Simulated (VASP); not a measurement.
# Gap, carriers and strain in AgBr, part 2 of 3

Wanted: where the band edges of AgBr lie, how heavy the carriers are and how strain moves the gap. The start is a computed cell from the Materials Project.

VASP 6.6.1, plane waves and PAW; the level of theory is named at each step.

So far, least gap on mesh and path (eV): step 3 (bands on a dense mesh, LDA) 0.812; step 5 (bands with spin-orbit coupling, LDA, spin-orbit coupling) 0.741.

## (8) Bands on the mesh of the strain series

The unstrained gap is taken on the mesh of the strained cells, so that mesh errors cancel.

INCAR

```
SYSTEM = AgBr
PREC = Accurate
ENCUT = 400
EDIFF = 1E-06
NELM = 100
ISMEAR = 0
SIGMA = 0.02
LREAL = .FALSE.
ALGO = Normal
GGA = CA
NBANDS = 21
LASPH = .TRUE.
LORBIT = 11
LWAVE = .FALSE.
LCHARG = .FALSE.
KPAR = 4
ISIF = 2
```

POSCAR

```
AgBr
1.0
    0.0000000000      3.1198960000      3.1198960000
    3.1198960000      0.0000000000      3.1198960000
    3.1198960000      3.1198960000      0.0000000000
Ag Br
1 1
Direct
    0.0000000000      0.0000000000      0.0000000000
    0.7500000000      0.7500000000      0.7500000000
```

KPOINTS

```
Automatic mesh
0
Gamma
8 8 8
0 0 0
```

KPOINTS_OPT

```
Line mode
16
Line-mode
Reciprocal
  0.00000000   0.00000000   0.00000000 GAMMA
  0.50000000   0.00000000   0.50000000 X

  0.50000000   0.00000000   0.50000000 X
  0.50000000   0.25000000   0.75000000 W

  0.50000000   0.25000000   0.75000000 W
  0.37500000   0.37500000   0.75000000 K

  0.37500000   0.37500000   0.75000000 K
  0.00000000   0.00000000   0.00000000 GAMMA

  0.00000000   0.00000000   0.00000000 GAMMA
  0.50000000   0.50000000   0.50000000 L

  0.50000000   0.50000000   0.50000000 L
  0.62500000   0.25000000   0.62500000 U

  0.62500000   0.25000000   0.62500000 U
  0.50000000   0.25000000   0.75000000 W

  0.50000000   0.25000000   0.75000000 W
  0.50000000   0.50000000   0.50000000 L

  0.50000000   0.50000000   0.50000000 L
  0.37500000   0.37500000   0.75000000 K

  0.62500000   0.25000000   0.62500000 U
  0.50000000   0.00000000   0.50000000 X
```

PAW data sets: Ag and Br (LDA family, release 64).

Command:

```bash
> mpirun -np 4 vasp_std
```

The job ended after 75 s (4 MPI ranks of AMD EPYC 7R43, shared host; peak memory 0.53 GiB; 4.9 min of CPU time).

Numbers from this step:

```
SCF cycles                        : 12
bands                             : 21
irreducible k-points              : 29
free energy (TOTEN)               : -6.279 eV
Fermi energy                      : 1.401 eV
pressure                          : -3.643 GPa
least gap on mesh and path        : 0.8122 eV
least direct gap on mesh and path : 0.8123 eV
```

Electronic bands along the path, in eV, zero at the valence-band top; v1 is the highest filled band, c1 the lowest empty one:

| point | v4 | v3 | v2 | v1 | c1 | c2 | c3 | c4 |
| --- | --- | --- | --- | --- | --- | --- | --- | --- |
| Γ | -2.46 | 0.00 | 0.00 | 0.00 | 0.81 | 7.06 | 7.06 | 7.06 |
| 0.47 of the way | -2.41 | -1.09 | -0.66 | -0.66 | 2.77 | 5.54 | 8.03 | 8.03 |
| X | -2.34 | -2.04 | -1.52 | -1.52 | 4.08 | 4.71 | 8.23 | 10.04 |
| 0.47 of the way | -2.33 | -2.20 | -1.67 | -1.36 | 4.56 | 4.87 | 8.09 | 8.63 |
| W | -2.25 | -2.17 | -1.92 | -1.24 | 5.09 | 5.62 | 6.94 | 7.89 |
| 0.53 of the way | -2.34 | -2.21 | -1.72 | -1.22 | 4.82 | 5.35 | 7.47 | 8.21 |
| K | -2.41 | -2.22 | -1.60 | -1.20 | 4.57 | 5.29 | 7.82 | 8.91 |
| 0.53 of the way | -2.43 | -1.40 | -0.82 | -0.28 | 2.81 | 6.16 | 7.06 | 7.63 |
| Γ | -2.46 | 0.00 | 0.00 | 0.00 | 0.81 | 7.06 | 7.06 | 7.06 |
| 0.47 of the way | -2.46 | -1.27 | -0.27 | -0.27 | 2.23 | 6.25 | 7.44 | 7.44 |
| L | -2.41 | -2.33 | -0.62 | -0.62 | 3.04 | 6.64 | 7.47 | 7.47 |
| 0.47 of the way | -2.42 | -2.27 | -1.10 | -0.81 | 3.80 | 6.16 | 7.15 | 7.92 |
| U | -2.41 | -2.22 | -1.60 | -1.20 | 4.57 | 5.29 | 7.82 | 8.91 |
| 0.47 of the way | -2.34 | -2.21 | -1.72 | -1.22 | 4.82 | 5.35 | 7.47 | 8.21 |
| W | -2.25 | -2.17 | -1.92 | -1.24 | 5.09 | 5.62 | 6.94 | 7.89 |
| 0.47 of the way | -2.41 | -2.23 | -1.33 | -0.93 | 4.21 | 6.00 | 6.87 | 8.32 |
| L | -2.41 | -2.33 | -0.62 | -0.62 | 3.04 | 6.64 | 7.47 | 7.47 |
| 0.47 of the way | -2.42 | -2.27 | -1.10 | -0.81 | 3.80 | 6.16 | 7.15 | 7.92 |
| K | -2.41 | -2.22 | -1.60 | -1.20 | 4.57 | 5.29 | 7.82 | 8.91 |
| jump to U | -2.41 | -2.22 | -1.60 | -1.20 | 4.57 | 5.29 | 7.82 | 8.91 |
| 0.53 of the way | -2.36 | -2.17 | -1.55 | -1.44 | 4.30 | 4.81 | 8.16 | 9.57 |
| X | -2.34 | -2.04 | -1.52 | -1.52 | 4.08 | 4.71 | 8.23 | 10.04 |

Of the projections kept (Ag, Br), the largest for each band there; the rest of the weight can lie on other orbitals:

| point | v4 | v3 | v2 | v1 | c1 | c2 | c3 | c4 |
| --- | --- | --- | --- | --- | --- | --- | --- | --- |
| Γ | Ag 1.00 | Ag 0.54 | Ag 0.54 | Ag 0.54 | Ag 0.71 | Ag 0.70 | Ag 0.70 | Ag 0.70 |
| X | Ag 1.00 | Ag 0.90 | Ag 0.70 | Ag 0.70 | Ag 0.73 | Ag 0.68 | Br 0.77 | Ag 0.56 |
| W | Ag 0.96 | Ag 0.99 | Ag 0.69 | Ag 0.76 | Ag 0.58 | Br 0.52 | Ag 0.70 | Br 0.71 |
| K | Ag 1.00 | Ag 0.98 | Ag 0.79 | Ag 0.66 | Ag 0.69 | Ag 0.52 | Br 0.70 | Ag 0.53 |
| Γ | Ag 1.00 | Ag 0.54 | Ag 0.54 | Ag 0.54 | Ag 0.71 | Ag 0.70 | Ag 0.70 | Ag 0.70 |
| L | Ag 1.00 | Ag 0.99 | Ag 0.58 | Ag 0.58 | Ag 0.73 | Br 0.72 | Ag 0.66 | Ag 0.66 |

The value for the least gap on mesh and path stays at 0.812 eV, as in step 3 (changed since: k-mesh 8×8×8 and points per path segment 16).

## (9) Strained cell, atoms relaxed, strain hydrostatic -0.5 %

Strain can move atoms inside the cell where symmetry leaves them free, so a relaxation comes before the gap is read.

INCAR: that of step 8 with these lines changed.

```diff
@@ -10,3 +10,3 @@
 GGA = CA
-NBANDS = 21
+NBANDS = 15
 LASPH = .TRUE.
@@ -16,2 +16,5 @@
 KPAR = 4
+IBRION = 2
+NSW = 30
 ISIF = 2
+EDIFFG = -0.003
```

POSCAR

```
AgBr
1.0
    0.0000000000      3.1042965200      3.1042965200
    3.1042965200      0.0000000000      3.1042965200
    3.1042965200      3.1042965200      0.0000000000
Ag Br
1 1
Direct
    0.0000000000      0.0000000000      0.0000000000
    0.7500000000      0.7500000000      0.7500000000
```

KPOINTS is that of step 8.

Command:

```bash
> mpirun -np 4 vasp_std
```

It took 17 s on 4 MPI ranks; peak memory 0.49 GiB; 63 s of CPU time.

The forces vanish from the start, and no atom moves.

Numbers from this step:

* bands: 15
* free energy (TOTEN): -6.298 eV
* Fermi energy: 1.482 eV
* pressure: -3.246 GPa
* gap on the k-mesh: 0.7962 eV
* least direct gap on the k-mesh: 0.7962 eV

## (10) Bands of the strained cell, strain hydrostatic -0.5 %

The gap is read at the strained, relaxed geometry.

INCAR: that of step 9 with these lines changed.

```diff
@@ -10,3 +10,3 @@
 GGA = CA
-NBANDS = 15
+NBANDS = 21
 LASPH = .TRUE.
@@ -16,5 +16,2 @@
 KPAR = 4
-IBRION = 2
-NSW = 30
 ISIF = 2
-EDIFFG = -0.003
```

POSCAR is that of step 9.

KPOINTS is that of step 9.

KPOINTS_OPT is that of step 8.

Command:

```bash
> mpirun -np 4 vasp_std
```

It took 82 s on 4 MPI ranks; peak memory 0.56 GiB.

Numbers from this step:

```
bands                             : 21
Fermi energy                      : 1.469 eV
least gap on mesh and path        : 0.7961 eV
least direct gap on mesh and path : 0.7962 eV
```

Electronic bands along the path, in eV, zero at the valence-band top; v1 is the highest filled band, c1 the lowest empty one:

| point | v4 | v3 | v2 | v1 | c1 | c2 | c3 | c4 |
| --- | --- | --- | --- | --- | --- | --- | --- | --- |
| Γ | -2.52 | 0.00 | 0.00 | 0.00 | 0.80 | 7.05 | 7.05 | 7.05 |
| 0.47 of the way | -2.46 | -1.11 | -0.68 | -0.68 | 2.78 | 5.52 | 8.03 | 8.03 |
| X | -2.39 | -2.09 | -1.57 | -1.57 | 4.05 | 4.73 | 8.26 | 10.10 |
| 0.47 of the way | -2.38 | -2.24 | -1.72 | -1.40 | 4.54 | 4.90 | 8.10 | 8.66 |
| W | -2.30 | -2.21 | -1.98 | -1.27 | 5.14 | 5.61 | 6.95 | 7.89 |
| 0.47 of the way | -2.38 | -2.25 | -1.80 | -1.25 | 4.91 | 5.38 | 7.39 | 8.15 |
| K | -2.46 | -2.27 | -1.64 | -1.23 | 4.57 | 5.30 | 7.85 | 8.93 |
| 0.53 of the way | -2.48 | -1.43 | -0.84 | -0.29 | 2.82 | 6.15 | 7.05 | 7.63 |
| Γ | -2.52 | 0.00 | 0.00 | 0.00 | 0.80 | 7.05 | 7.05 | 7.05 |
| 0.53 of the way | -2.52 | -1.51 | -0.34 | -0.34 | 2.44 | 6.21 | 7.47 | 7.47 |
| L | -2.47 | -2.38 | -0.64 | -0.64 | 3.03 | 6.67 | 7.46 | 7.46 |
| 0.53 of the way | -2.48 | -2.30 | -1.23 | -0.88 | 3.98 | 6.03 | 7.18 | 8.04 |
| U | -2.46 | -2.27 | -1.64 | -1.23 | 4.57 | 5.30 | 7.85 | 8.93 |
| 0.53 of the way | -2.38 | -2.25 | -1.80 | -1.25 | 4.91 | 5.38 | 7.39 | 8.15 |
| W | -2.30 | -2.21 | -1.98 | -1.27 | 5.14 | 5.61 | 6.95 | 7.89 |
| 0.53 of the way | -2.47 | -2.30 | -1.24 | -0.89 | 4.02 | 6.10 | 6.95 | 8.17 |
| L | -2.47 | -2.38 | -0.64 | -0.64 | 3.03 | 6.67 | 7.46 | 7.46 |
| 0.47 of the way | -2.48 | -2.32 | -1.13 | -0.83 | 3.81 | 6.16 | 7.17 | 7.92 |
| K | -2.46 | -2.27 | -1.64 | -1.23 | 4.57 | 5.30 | 7.85 | 8.93 |
| jump to U | -2.46 | -2.27 | -1.64 | -1.23 | 4.57 | 5.30 | 7.85 | 8.93 |
| 0.53 of the way | -2.41 | -2.22 | -1.59 | -1.48 | 4.27 | 4.84 | 8.18 | 9.63 |
| X | -2.39 | -2.09 | -1.57 | -1.57 | 4.05 | 4.73 | 8.26 | 10.10 |

Of the projections kept (Ag, Br), the largest for each band there; the rest of the weight can lie on other orbitals:

| point | v4 | v3 | v2 | v1 | c1 | c2 | c3 | c4 |
| --- | --- | --- | --- | --- | --- | --- | --- | --- |
| Γ | Ag 1.00 | Ag 0.54 | Ag 0.54 | Ag 0.54 | Ag 0.70 | Ag 0.70 | Ag 0.70 | Ag 0.70 |
| X | Ag 1.00 | Ag 0.90 | Ag 0.70 | Ag 0.70 | Ag 0.73 | Ag 0.68 | Br 0.77 | Ag 0.56 |
| W | Ag 0.96 | Ag 0.99 | Ag 0.70 | Ag 0.76 | Ag 0.58 | Br 0.52 | Ag 0.69 | Br 0.71 |
| K | Ag 1.00 | Ag 0.98 | Ag 0.80 | Ag 0.66 | Ag 0.69 | Ag 0.52 | Br 0.70 | Ag 0.52 |
| Γ | Ag 1.00 | Ag 0.54 | Ag 0.54 | Ag 0.54 | Ag 0.70 | Ag 0.70 | Ag 0.70 | Ag 0.70 |
| L | Ag 1.00 | Ag 0.99 | Ag 0.58 | Ag 0.58 | Ag 0.72 | Br 0.72 | Ag 0.65 | Ag 0.65 |

Between step 8 and this run (strain hydrostatic -0.5 %) the value for the least gap on mesh and path moves from 0.812 eV to 0.796 eV.

## (11) Strained cell, atoms relaxed, strain hydrostatic 0.5 %

INCAR: that of step 10 with these lines changed.

```diff
@@ -10,3 +10,3 @@
 GGA = CA
-NBANDS = 21
+NBANDS = 15
 LASPH = .TRUE.
@@ -16,2 +16,5 @@
 KPAR = 4
+IBRION = 2
+NSW = 30
 ISIF = 2
+EDIFFG = -0.003
```

POSCAR

```
AgBr
1.0
    0.0000000000      3.1354954800      3.1354954800
    3.1354954800      0.0000000000      3.1354954800
    3.1354954800      3.1354954800      0.0000000000
Ag Br
1 1
Direct
    0.0000000000      0.0000000000      0.0000000000
    0.7500000000      0.7500000000      0.7500000000
```

KPOINTS is that of step 10.

Command:

```bash
> mpirun -np 4 vasp_std
```

Wall time 12 s (4 MPI ranks); peak memory 0.49 GiB.

The forces vanish from the start, and no atom moves.

## (12) Bands of the strained cell, strain hydrostatic 0.5 %

INCAR: that of step 11 with these lines changed.

```diff
@@ -10,3 +10,3 @@
 GGA = CA
-NBANDS = 15
+NBANDS = 21
 LASPH = .TRUE.
@@ -16,5 +16,2 @@
 KPAR = 4
-IBRION = 2
-NSW = 30
 ISIF = 2
-EDIFFG = -0.003
```

POSCAR is that of step 11.

KPOINTS is that of step 11.

KPOINTS_OPT is that of step 10.

Command:

```bash
> mpirun -np 4 vasp_std
```

Run time: 57 s. Hardware: 4 MPI ranks; peak memory 0.56 GiB; 3.7 min of CPU time.

The run ends at a pressure of -4.00 GPa.

## (13) Strained cell, atoms relaxed, strain along x -0.5 %

INCAR: that of step 12 with these lines changed.

```diff
@@ -10,3 +10,3 @@
 GGA = CA
-NBANDS = 21
+NBANDS = 15
 LASPH = .TRUE.
@@ -16,2 +16,5 @@
 KPAR = 4
+IBRION = 2
+NSW = 30
 ISIF = 2
+EDIFFG = -0.003
```

POSCAR

```
AgBr
1.0
    0.0000000000      3.1198960000      3.1198960000
    3.1042965200      0.0000000000      3.1198960000
    3.1042965200      3.1198960000      0.0000000000
Ag Br
1 1
Direct
    0.0000000000      0.0000000000      0.0000000000
    0.7500000000      0.7500000000      0.7500000000
```

KPOINTS is that of step 12.

Command:

```bash
> mpirun -np 4 vasp_std
```

Wall time 30 s (4 MPI ranks); peak memory 0.53 GiB; 1.9 min of CPU time.

The run keeps the 8 symmetry operations of its start, so it cannot find a distortion of lower symmetry.

The forces vanish from the start, and no atom moves.

## (14) Bands of the strained cell, strain along x -0.5 %

INCAR: that of step 13 with these lines changed.

```diff
@@ -10,3 +10,3 @@
 GGA = CA
-NBANDS = 15
+NBANDS = 21
 LASPH = .TRUE.
@@ -16,5 +16,2 @@
 KPAR = 4
-IBRION = 2
-NSW = 30
 ISIF = 2
-EDIFFG = -0.003
```

POSCAR is that of step 13.

KPOINTS is that of step 13.

KPOINTS_OPT

```
Line mode
16
Line-mode
Reciprocal
  0.00000000   0.00000000   0.00000000 GAMMA
  0.50000000   0.00000000   0.50000000 X

  0.50000000   0.00000000   0.50000000 X
  0.75251888   0.25251888   0.50000000 Y

  0.75251888   0.25251888   0.50000000 Y
  0.75251888   0.37625944   0.37625944 S

  0.75251888   0.37625944   0.37625944 S
  0.00000000   0.00000000   0.00000000 GAMMA

  0.00000000   0.00000000   0.00000000 GAMMA
  0.00000000  -0.50000000  -0.50000000 Z

  0.00000000  -0.50000000  -0.50000000 Z
  0.24748112  -0.37625944  -0.37625944 S1

  0.24748112  -0.37625944  -0.37625944 S1
  0.50000000   0.00000000   0.00000000 N

  0.50000000   0.00000000   0.00000000 N
  0.50000000  -0.25000000   0.25000000 P

  0.50000000  -0.25000000   0.25000000 P
  0.24748112  -0.50000000  -0.25251888 Y1

  0.24748112  -0.50000000  -0.25251888 Y1
  0.00000000  -0.50000000  -0.50000000 Z

  0.50000000   0.00000000   0.50000000 X
  0.50000000  -0.25000000   0.25000000 P
```

Command:

```bash
> mpirun -np 4 vasp_std
```

Wall time 1.8 min (4 MPI ranks); peak memory 0.69 GiB.

The run ends at a pressure of -3.51 GPa.

## (15) Strained cell, atoms relaxed, strain along x 0.5 %

INCAR: that of step 14 with these lines changed.

```diff
@@ -10,3 +10,3 @@
 GGA = CA
-NBANDS = 21
+NBANDS = 15
 LASPH = .TRUE.
@@ -16,2 +16,5 @@
 KPAR = 4
+IBRION = 2
+NSW = 30
 ISIF = 2
+EDIFFG = -0.003
```

POSCAR

```
AgBr
1.0
    0.0000000000      3.1198960000      3.1198960000
    3.1354954800      0.0000000000      3.1198960000
    3.1354954800      3.1198960000      0.0000000000
Ag Br
1 1
Direct
    0.0000000000      0.0000000000      0.0000000000
    0.7500000000      0.7500000000      0.7500000000
```

KPOINTS is that of step 14.

Command:

```bash
> mpirun -np 4 vasp_std
```

It took 28 s on 4 MPI ranks; peak memory 0.56 GiB.

The forces vanish from the start, and no atom moves.

## (16) Bands of the strained cell, strain along x 0.5 %

INCAR: that of step 15 with these lines changed.

```diff
@@ -10,3 +10,3 @@
 GGA = CA
-NBANDS = 15
+NBANDS = 21
 LASPH = .TRUE.
@@ -16,5 +16,2 @@
 KPAR = 4
-IBRION = 2
-NSW = 30
 ISIF = 2
-EDIFFG = -0.003
```

POSCAR is that of step 15.

KPOINTS is that of step 15.

KPOINTS_OPT

```
Line mode
16
Line-mode
Reciprocal
  0.00000000   0.00000000   0.00000000 GAMMA
 -0.50000000  -0.50000000   0.00000000 X

 -0.50000000  -0.50000000   0.00000000 X
 -0.74751863  -0.50000000  -0.24751863 Y

 -0.74751863  -0.50000000  -0.24751863 Y
 -0.74751863  -0.37375931  -0.37375931 S

 -0.74751863  -0.37375931  -0.37375931 S
  0.00000000   0.00000000   0.00000000 GAMMA

  0.00000000   0.00000000   0.00000000 GAMMA
  0.00000000   0.50000000   0.50000000 Z

  0.00000000   0.50000000   0.50000000 Z
 -0.25248137   0.37375931   0.37375931 S1

 -0.25248137   0.37375931   0.37375931 S1
 -0.50000000   0.00000000   0.00000000 N

 -0.50000000   0.00000000   0.00000000 N
 -0.50000000  -0.25000000   0.25000000 P

 -0.50000000  -0.25000000   0.25000000 P
 -0.25248137   0.24751863   0.50000000 Y1

 -0.25248137   0.24751863   0.50000000 Y1
  0.00000000   0.50000000   0.50000000 Z

 -0.50000000  -0.50000000   0.00000000 X
 -0.50000000  -0.25000000   0.25000000 P
```

Command:

```bash
> mpirun -np 4 vasp_std
```

Wall time 1.7 min (4 MPI ranks); peak memory 0.68 GiB.

Electronic bands along the path, in eV, zero at the valence-band top; v1 is the highest filled band, c1 the lowest empty one:

| point | v4 | v3 | v2 | v1 | c1 | c2 | c3 | c4 |
| --- | --- | --- | --- | --- | --- | --- | --- | --- |
| Γ | -2.44 | -0.01 | 0.00 | 0.00 | 0.82 | 7.06 | 7.06 | 7.06 |
| 0.47 of the way | -2.40 | -1.08 | -0.67 | -0.65 | 2.77 | 5.53 | 8.00 | 8.03 |
| X | -2.33 | -2.03 | -1.52 | -1.51 | 4.09 | 4.69 | 8.23 | 9.98 |
| 0.47 of the way | -2.32 | -2.18 | -1.66 | -1.35 | 4.56 | 4.85 | 8.09 | 8.66 |
| Y | -2.24 | -2.16 | -1.91 | -1.23 | 5.08 | 5.63 | 6.95 | 7.89 |
| 0.53 of the way | -2.33 | -2.20 | -1.71 | -1.20 | 4.83 | 5.37 | 7.43 | 8.21 |
| S | -2.40 | -2.21 | -1.59 | -1.18 | 4.58 | 5.30 | 7.78 | 8.89 |
| 0.47 of the way | -2.40 | -1.58 | -0.99 | -0.37 | 3.15 | 6.15 | 6.87 | 7.74 |
| Γ | -2.44 | -0.01 | 0.00 | 0.00 | 0.82 | 7.06 | 7.06 | 7.06 |
| 0.53 of the way | -2.38 | -1.24 | -0.81 | -0.81 | 3.08 | 5.33 | 8.30 | 8.30 |
| Z | -2.33 | -2.04 | -1.51 | -1.51 | 4.10 | 4.71 | 8.20 | 10.02 |
| 0.53 of the way | -2.35 | -2.20 | -1.55 | -1.41 | 4.36 | 4.86 | 8.10 | 9.44 |
| S1 | -2.40 | -2.21 | -1.59 | -1.18 | 4.58 | 5.30 | 7.78 | 8.89 |
| 0.47 of the way | -2.41 | -2.24 | -1.20 | -0.84 | 3.95 | 6.04 | 7.14 | 8.05 |
| N | -2.40 | -2.32 | -0.62 | -0.62 | 3.04 | 6.63 | 7.45 | 7.48 |
| 0.47 of the way | -2.40 | -2.24 | -1.20 | -0.87 | 3.99 | 6.10 | 6.92 | 8.15 |
| P | -2.23 | -2.15 | -1.89 | -1.24 | 5.07 | 5.62 | 6.91 | 7.89 |
| 0.47 of the way | -2.39 | -2.21 | -1.59 | -1.19 | 4.56 | 5.27 | 7.82 | 8.79 |
| Y1 | -2.24 | -2.16 | -1.91 | -1.23 | 5.08 | 5.63 | 6.95 | 7.89 |
| 0.53 of the way | -2.32 | -2.19 | -1.66 | -1.35 | 4.59 | 4.87 | 8.06 | 8.60 |
| Z | -2.33 | -2.04 | -1.51 | -1.51 | 4.10 | 4.71 | 8.20 | 10.02 |
| jump to X | -2.33 | -2.03 | -1.52 | -1.51 | 4.09 | 4.69 | 8.23 | 9.98 |
| 0.47 of the way | -2.32 | -2.17 | -1.65 | -1.36 | 4.57 | 4.85 | 8.09 | 8.58 |
| P | -2.23 | -2.15 | -1.89 | -1.24 | 5.07 | 5.62 | 6.91 | 7.89 |

Of the projections kept (Ag, Br), the largest for each band there; the rest of the weight can lie on other orbitals:

| point | v4 | v3 | v2 | v1 | c1 | c2 | c3 | c4 |
| --- | --- | --- | --- | --- | --- | --- | --- | --- |
| Γ | Ag 1.00 | Ag 0.54 | Ag 0.54 | Ag 0.54 | Ag 0.71 | Ag 0.70 | Ag 0.70 | Ag 0.70 |
| X | Ag 1.00 | Ag 0.90 | Ag 0.70 | Ag 0.70 | Ag 0.73 | Ag 0.68 | Br 0.77 | Ag 0.56 |
| Y | Ag 0.96 | Ag 0.99 | Ag 0.69 | Ag 0.76 | Ag 0.58 | Br 0.52 | Ag 0.70 | Br 0.72 |
| S | Ag 1.00 | Ag 0.98 | Ag 0.79 | Ag 0.66 | Ag 0.68 | Ag 0.52 | Br 0.69 | Ag 0.53 |
| Γ | Ag 1.00 | Ag 0.54 | Ag 0.54 | Ag 0.54 | Ag 0.71 | Ag 0.70 | Ag 0.70 | Ag 0.70 |
| Z | Ag 1.00 | Ag 0.90 | Ag 0.70 | Ag 0.70 | Ag 0.73 | Ag 0.68 | Br 0.77 | Ag 0.56 |

For the least gap on mesh and path, step 8 gave 0.812 eV; this run, with strain along x 0.5 %, gives 0.815 eV.

## (17) Deformation of the gap

This step: gap under strain, LDA; plane waves and PAW (VASP 6.6.1).

The slopes are differences of the gaps above.

No new run; the numbers come from the runs before.

Linear strain along the axis, or along all three; slopes differ where strain splits an edge or moves it to another point. Gap under strain:

| strain | gap at -0.5 % (eV) | gap unstrained (eV) | gap at +0.5 % (eV) | slope under compression (eV per unit strain) | slope under tension (eV per unit strain) |
| --- | --- | --- | --- | --- | --- |
| hydrostatic | 0.7961 | 0.8122 | 0.8287 | 3.22 | 3.3 |
| along x | 0.8018 | 0.8122 | 0.8152 | 2.08 | 0.6 |

## (18) Orbitals for bands with HSE06

This step: PBE; plane waves and PAW (Ag, Br) (VASP 6.6.1).

The hybrid starts from PBE orbitals, which saves many expensive cycles.

INCAR

```
SYSTEM = AgBr
PREC = Accurate
ENCUT = 400
EDIFF = 1E-05
NELM = 100
ISMEAR = 0
SIGMA = 0.02
LREAL = .FALSE.
ALGO = Normal
GGA = PE
NBANDS = 15
LASPH = .TRUE.
LORBIT = 11
LWAVE = .TRUE.
LCHARG = .FALSE.
KPAR = 4
```

POSCAR

```
AgBr
1.0
    0.0000000000      3.1198960000      3.1198960000
    3.1198960000      0.0000000000      3.1198960000
    3.1198960000      3.1198960000      0.0000000000
Ag Br
1 1
Direct
    0.0000000000      0.0000000000      0.0000000000
    0.7500000000      0.7500000000      0.7500000000
```

KPOINTS

```
Automatic mesh
0
Gamma
4 4 4
0 0 0
```

Command:

```bash
> mpirun -np 4 vasp_std
```

Wall time 9.2 s (4 MPI ranks); peak memory 0.51 GiB.

[end of part 2 of 3]

[Lines on the potential files, build, host, timing and source positions are cut from VASP's logs without a mark.]

[Logs are printed without paths, hosts, clocks, repeated set-up lines and the standing remarks that a program may print on its own settings, such as how far it seeks lower states.]

[Hosts, paths, dates, database ids (printed as entryN), source tags and the programs' standing remarks are cut or masked in the printed files.]

[In band tables of VASP the shares of atoms and orbitals are scaled to a sum of 1 inside the atoms' spheres.]
